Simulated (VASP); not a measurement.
# HgPt (P4/mmm) in VASP: a series of runs, part 2 of 2

VASP 6.6.1. Earlier steps stand in the parts before.

**4. Single point, r2SCAN (16.54 Å³/atom)**

This run uses another cell than the first one, of 16.54 Å³/atom.

POSCAR reads:

```
HgPt
1.0
    2.9425839892      0.0000000000      0.0000000000
    0.0000000000      2.9425839892      0.0000000000
    0.0000000000      0.0000000000      3.8192958575
Hg Pt
1 1
Direct
    0.0000000000      0.0000000000      0.0000000000
    0.5000000000      0.5000000000      0.5000000000
```

INCAR.step1 reads:

```
PREC = Accurate
ENCUT = 520
ISMEAR = 0
SIGMA = 0.1
LREAL = False
LASPH = True
NELM = 80
NBANDS = 18
GGA = PE
ALGO = Normal
EDIFF = 1E-4
LWAVE = True
LCHARG = False
```

INCAR.step2 reads:

```
PREC = Accurate
ENCUT = 520
EDIFF = 1E-6
ISMEAR = 0
SIGMA = 0.1
LREAL = False
LASPH = True
NELM = 80
ALGO = Normal
ISIF = 2
LWAVE = False
LCHARG = False
METAGGA = R2SCAN
LMIXTAU = True
NBANDS = 18
ISTART = 1
```

KPOINTS reads:

```
regular mesh
0
Gamma
  14 14 12
```

Potentials or basis: VASP PAW PBE potentials, release 64 (Hg, Pt).

The run is started by

```sh
cat potpaw_PBE.64/Hg/POTCAR potpaw_PBE.64/Pt/POTCAR > POTCAR
cp INCAR.step1 INCAR
mpirun -np 1 vasp_std > vasp.out
cp INCAR.step2 INCAR
mpirun -np 1 vasp_std > vasp.out
```

OUTCAR:

```text
PREC = Accurate
   ENCUT = 520
   EDIFF = 1E-6
   ISMEAR = 0
   LREAL = False
   LASPH = True
   NELM = 80
   ISIF = 2
   METAGGA = R2SCAN
   ISTART = 1

 ion  position               nearest neighbor table
   1  0.000  0.000  0.000-   2 2.82   2 2.82   2 2.82   2 2.82   2 2.82   2 2.82   2 2.82   2 2.82

   2  0.500  0.500  0.500-   1 2.82   1 2.82   1 2.82   1 2.82   1 2.82   1 2.82   1 2.82   1 2.82

  LATTYP: Found a simple tetragonal cell.
 ALAT       =     2.9425839892
 C/A-ratio  =     1.2979394544

[... 695 lines left out ...]

  FORCE on cell =-STRESS in cart. coord.  units (eV):
  Direction    XX          YY          ZZ          XY          YZ          ZX
  --------------------------------------------------------------------------------------
  -------------------------------------------------------------------------------------
  Total        2.8907051      2.8907051      3.0105059      0.0000000     -0.0000000      0.0000000
  in kB      140.0468460    140.0468460    145.8508737      0.0000000     -0.0000000      0.0000000
  external PRESSURE =     141.9815219 kB  Pullay stress =       0.0000000 kB

 VOLUME and BASIS-vectors are now :
 -----------------------------------------------------------------------------
  energy-cutoff  :      520.00
  volume of cell :       33.07
      direct lattice vectors                 reciprocal lattice vectors
     2.942583989  0.000000000  0.000000000     0.339837369  0.000000000  0.000000000
     0.000000000  2.942583989  0.000000000     0.000000000  0.339837369  0.000000000
     0.000000000  0.000000000  3.819295857     0.000000000  0.000000000  0.261828368

 POSITION                                       TOTAL-FORCE (eV/Angst)
 -----------------------------------------------------------------------------------
      0.00000      0.00000      0.00000         0.000000      0.000000      0.000000
      1.47129      1.47129      1.90965         0.000000      0.000000      0.000000
 -----------------------------------------------------------------------------------
    total drift:                                0.000000      0.000000     -0.000000

  FREE ENERGIE OF THE ION-ELECTRON SYSTEM (eV)
  ---------------------------------------------------
  free  energy   TOTEN  =      -100.7174439528 eV

  energy  without entropy=     -100.7149709229  energy(sigma->0) =     -100.71620744
```

OUTCAR.step1:

```text
PREC = Accurate
   ENCUT = 520
   ISMEAR = 0
   LREAL = False
   LASPH = True
[... 728 lines left out ...]
      0.00000      0.00000      0.00000         0.000000      0.000000      0.000000
      1.47129      1.47129      1.90965         0.000000      0.000000      0.000000
 -----------------------------------------------------------------------------------
    total drift:                                0.000000      0.000000     -0.000000

  FREE ENERGIE OF THE ION-ELECTRON SYSTEM (eV)
  ---------------------------------------------------
  free  energy   TOTEN  =        -5.9804963533 eV

  energy  without entropy=       -5.9779189596  energy(sigma->0) =       -5.97920766
```

OSZICAR.step1:

```text
N       E                     dE             d eps       ncg     rms          rms(c)
DAV:   1     0.149535132610E+03    0.14954E+03   -0.11892E+04  9384   0.121E+03
DAV:   2    -0.309352184517E+01   -0.15263E+03   -0.14488E+03  9458   0.296E+02
DAV:   3    -0.628547996899E+01   -0.31920E+01   -0.31788E+01 10542   0.471E+01
DAV:   4    -0.629760360817E+01   -0.12124E-01   -0.12122E-01 10034   0.268E+00
DAV:   5    -0.629770978795E+01   -0.10618E-03   -0.10618E-03 10086   0.281E-01    0.147E+01
DAV:   6    -0.602912152447E+01    0.26859E+00   -0.39627E-01 10502   0.101E+01    0.101E+01
DAV:   7    -0.598750173930E+01    0.41620E-01   -0.21415E-01  9704   0.395E+00    0.206E+00
DAV:   8    -0.598106205122E+01    0.64397E-02   -0.29849E-02  9746   0.145E+00    0.664E-01
DAV:   9    -0.598049525365E+01    0.56680E-03   -0.31876E-03  9768   0.843E-01    0.151E-01
DAV:  10    -0.598049635332E+01   -0.10997E-05   -0.12571E-04  6994   0.905E-02
   1 F= -.59804964E+01 E0= -.59792077E+01  d E =-.257739E-02
```

Wall time 4.6 min (1 thread of Intel Xeon Platinum 8259CL at 2.50GHz (Skylake/Cascade Lake), shared host); peak memory 0.27 GiB.

Results:

| Quantity | Value |
| --- | --- |
| Free energy | -100.7174 eV |
| Pressure | 14.2 GPa |
| Band gap on the k mesh | zero (bands 11 and 12 overlap by 4.26 eV) |

Stress tensor (GPa, compression positive):
```
14.00  0.00  0.00
 0.00 14.00  0.00
 0.00  0.00 14.59
```

Caveat: the cell stands under pressure; the PAW data sets were made with another functional, which shifts forces and pressure a little; spin-orbit coupling is left out, which moves the levels of the heavy elements.

**5. Single point, r2SCAN**

This run uses another cell than the first one, of 16.88 Å³/atom.

POSCAR reads:

```
HgPt
1.0
    2.9710000000      0.0000000000      0.0000000000
    0.0000000000      2.9710000000      0.0000000000
    0.0000000000      0.0000000000      3.8250000000
Hg Pt
1 1
Direct
    0.0000000000      0.0000000000      0.0000000000
    0.5000000000      0.5000000000      0.5000000000
```

INCAR.step1 reads:

```
PREC = Accurate ; ENCUT = 520
ISMEAR = 0 ; SIGMA = 0.1
LREAL = False ; LASPH = True
NELM = 100 ; NBANDS = 18
GGA = PE ; ALGO = Normal
EDIFF = 1E-4 ; LWAVE = True
LCHARG = False
```

INCAR.step2 reads:

```
PREC = Accurate ; ENCUT = 520
EDIFF = 1E-7 ; ISMEAR = 0
SIGMA = 0.1 ; LREAL = False
LASPH = True ; NELM = 100
ALGO = Normal ; ISIF = 2
LWAVE = False ; LCHARG = False
METAGGA = R2SCAN ; LMIXTAU = True
NBANDS = 18 ; ISTART = 1
```

KPOINTS reads:

```
Automatic mesh
0
Gamma
  14 14 12
```

The run is started by

```sh
cat potpaw_PBE.64/Hg/POTCAR potpaw_PBE.64/Pt/POTCAR > POTCAR
cp INCAR.step1 INCAR
mpirun -np 1 vasp_std > vasp.out
cp INCAR.step2 INCAR
mpirun -np 1 vasp_std > vasp.out
```

Wall time 5 min (1 thread of Intel Xeon Platinum 8259CL at 2.50GHz (Skylake/Cascade Lake), shared host); peak memory 0.28 GiB.

Results (log left out):

| Property | Result |
| --- | --- |
| Free energy | -100.7678 eV |
| Pressure | 9.5 GPa |
| Band gap on the k mesh | zero (bands 11 and 12 overlap by 4.20 eV) |

Stress tensor (GPa, compression positive):
```
 9.16  0.00  0.00
 0.00  9.16  0.00
 0.00  0.00 10.15
```

Levels at points of the mesh, in eV from the Fermi level:
```csv
k point,band 9,band 10,band 11,band 12,band 13,band 14
"(0.00, 0.00, 0.00)",-1.29,-1.29,-1.04,1.72,7.09,8.88
"(0.50, 0.00, 0.00)",-3.70,-2.58,-1.85,0.84,9.28,10.48
"(0.50, 0.50, 0.00)",-1.64,-0.08,-0.08,-0.05,4.26,5.57
"(0.00, 0.00, 0.50)",-2.53,-2.37,-2.37,-1.22,14.32,14.32
"(0.50, 0.00, 0.50)",-1.72,-1.29,-1.19,-1.15,2.81,3.29
"(0.50, 0.50, 0.50)",-1.83,-0.04,1.83,5.45,6.22,6.22
```

Caveat: the cell stands under pressure; the PAW data sets were made with another functional, which shifts forces and pressure a little; spin-orbit coupling is left out, which moves the levels of the heavy elements.

**6. Single point, r2SCAN (17.06 Å³/atom)**

This run uses another cell than the first one, of 17.06 Å³/atom.

POSCAR reads:

```
HgPt
1.0
    2.9735608339      0.0000000000      0.0000000000
    0.0000000000      2.9735608339      0.0000000000
    0.0000000000      0.0000000000      3.8595019264
Hg Pt
1 1
Direct
    0.0000000000      0.0000000000      0.0000000000
    0.5000000000      0.5000000000      0.5000000000
```

INCAR.step1 reads:

```
PREC = Accurate
ENCUT = 520
ISMEAR = 0
SIGMA = 0.1
LREAL = False
LASPH = True
NELM = 100
NBANDS = 18
GGA = PE
ALGO = Normal
EDIFF = 1E-4
LWAVE = True
LCHARG = False
```

INCAR.step2 reads:

```
PREC = Accurate
ENCUT = 520
EDIFF = 1E-6
ISMEAR = 0
SIGMA = 0.1
LREAL = False
LASPH = True
NELM = 100
ALGO = Normal
ISIF = 2
LWAVE = False
LCHARG = False
METAGGA = R2SCAN
LMIXTAU = True
NBANDS = 18
ISTART = 1
```

KPOINTS reads:

```
regular mesh
0
Gamma
  14 14 12
```

Potentials or basis: VASP PAW PBE potentials, release 64 (Hg, Pt).

The run is started by

```sh
cat potpaw_PBE.64/Hg/POTCAR potpaw_PBE.64/Pt/POTCAR > POTCAR
cp INCAR.step1 INCAR
mpirun -np 1 vasp_std > vasp.out
cp INCAR.step2 INCAR
mpirun -np 1 vasp_std > vasp.out
```

Run time: 4.1 min. Hardware: 1 thread of Intel Xeon Platinum 8259CL at 2.50GHz (Skylake/Cascade Lake), shared host; peak memory 0.29 GiB.

The run converged. Its results:

| Item | Value |
| --- | --- |
| Free energy | -100.7878 eV |
| Pressure | 7.3 GPa |
| Band gap on the k mesh | zero (bands 11 and 12 overlap by 4.18 eV) |

Stress tensor (GPa, compression positive):
```
7.10 0.00 0.00
0.00 7.10 0.00
0.00 0.00 7.56
```

Levels at points of the mesh, in eV from the Fermi level:
| k point | band 8 | band 9 | band 10 | band 11 | band 12 | band 13 | band 14 | band 15 |
| --- | --- | --- | --- | --- | --- | --- | --- | --- |
| (0.00, 0.00, 0.00) | -3.20 | -1.27 | -1.27 | -1.00 | 1.64 | 6.87 | 8.95 | 8.95 |
| (0.50, 0.00, 0.00) | -3.98 | -3.64 | -2.51 | -1.79 | 0.88 | 9.11 | 10.29 | 10.49 |
| (0.50, 0.50, 0.00) | -1.68 | -1.60 | 0.00 | 0.01 | 0.01 | 4.20 | 5.57 | 9.84 |
| (0.00, 0.00, 0.50) | -4.55 | -2.52 | -2.30 | -2.30 | -1.16 | 14.25 | 14.25 | 14.90 |
| (0.50, 0.00, 0.50) | -1.74 | -1.70 | -1.27 | -1.17 | -1.08 | 2.73 | 3.26 | 14.28 |
| (0.50, 0.50, 0.50) | -4.57 | -1.80 | 0.00 | 1.85 | 5.47 | 6.20 | 6.20 | 6.38 |

Caveat: the cell stands under pressure; the PAW data sets were made with another functional, which shifts forces and pressure a little; spin-orbit coupling is left out, which moves the levels of the heavy elements.

**7. Summary**

```csv
cell,gap on the mesh (eV),pressure (GPa)
"a = 2.874, b = 2.874, c = 3.747 Å, 2 atoms",none,33.0
"a = 2.908, b = 2.908, c = 3.785 Å, 2 atoms",none,22.6
"a = 2.943, b = 2.943, c = 3.819 Å, 2 atoms",none,14.2
"a = 2.971, b = 2.971, c = 3.825 Å, 2 atoms",none,9.5
"a = 2.974, b = 2.974, c = 3.860 Å, 2 atoms",none,7.3
```

Alike in all rows: task single point; level r2SCAN; potentials or basis VASP PAW PBE potentials, release 64 (Hg, Pt); no spin polarisation; k mesh 14 × 14 × 12; cutoff (eV) 520; smearing gaussian 0.1 eV.

Caveats: the cell stands under pressure; the PAW data sets were made with another functional, which shifts forces and pressure a little; spin-orbit coupling is left out, which moves the levels of the heavy elements.

Total energies depend on the potentials used, so only differences within one code and one set of settings carry meaning.
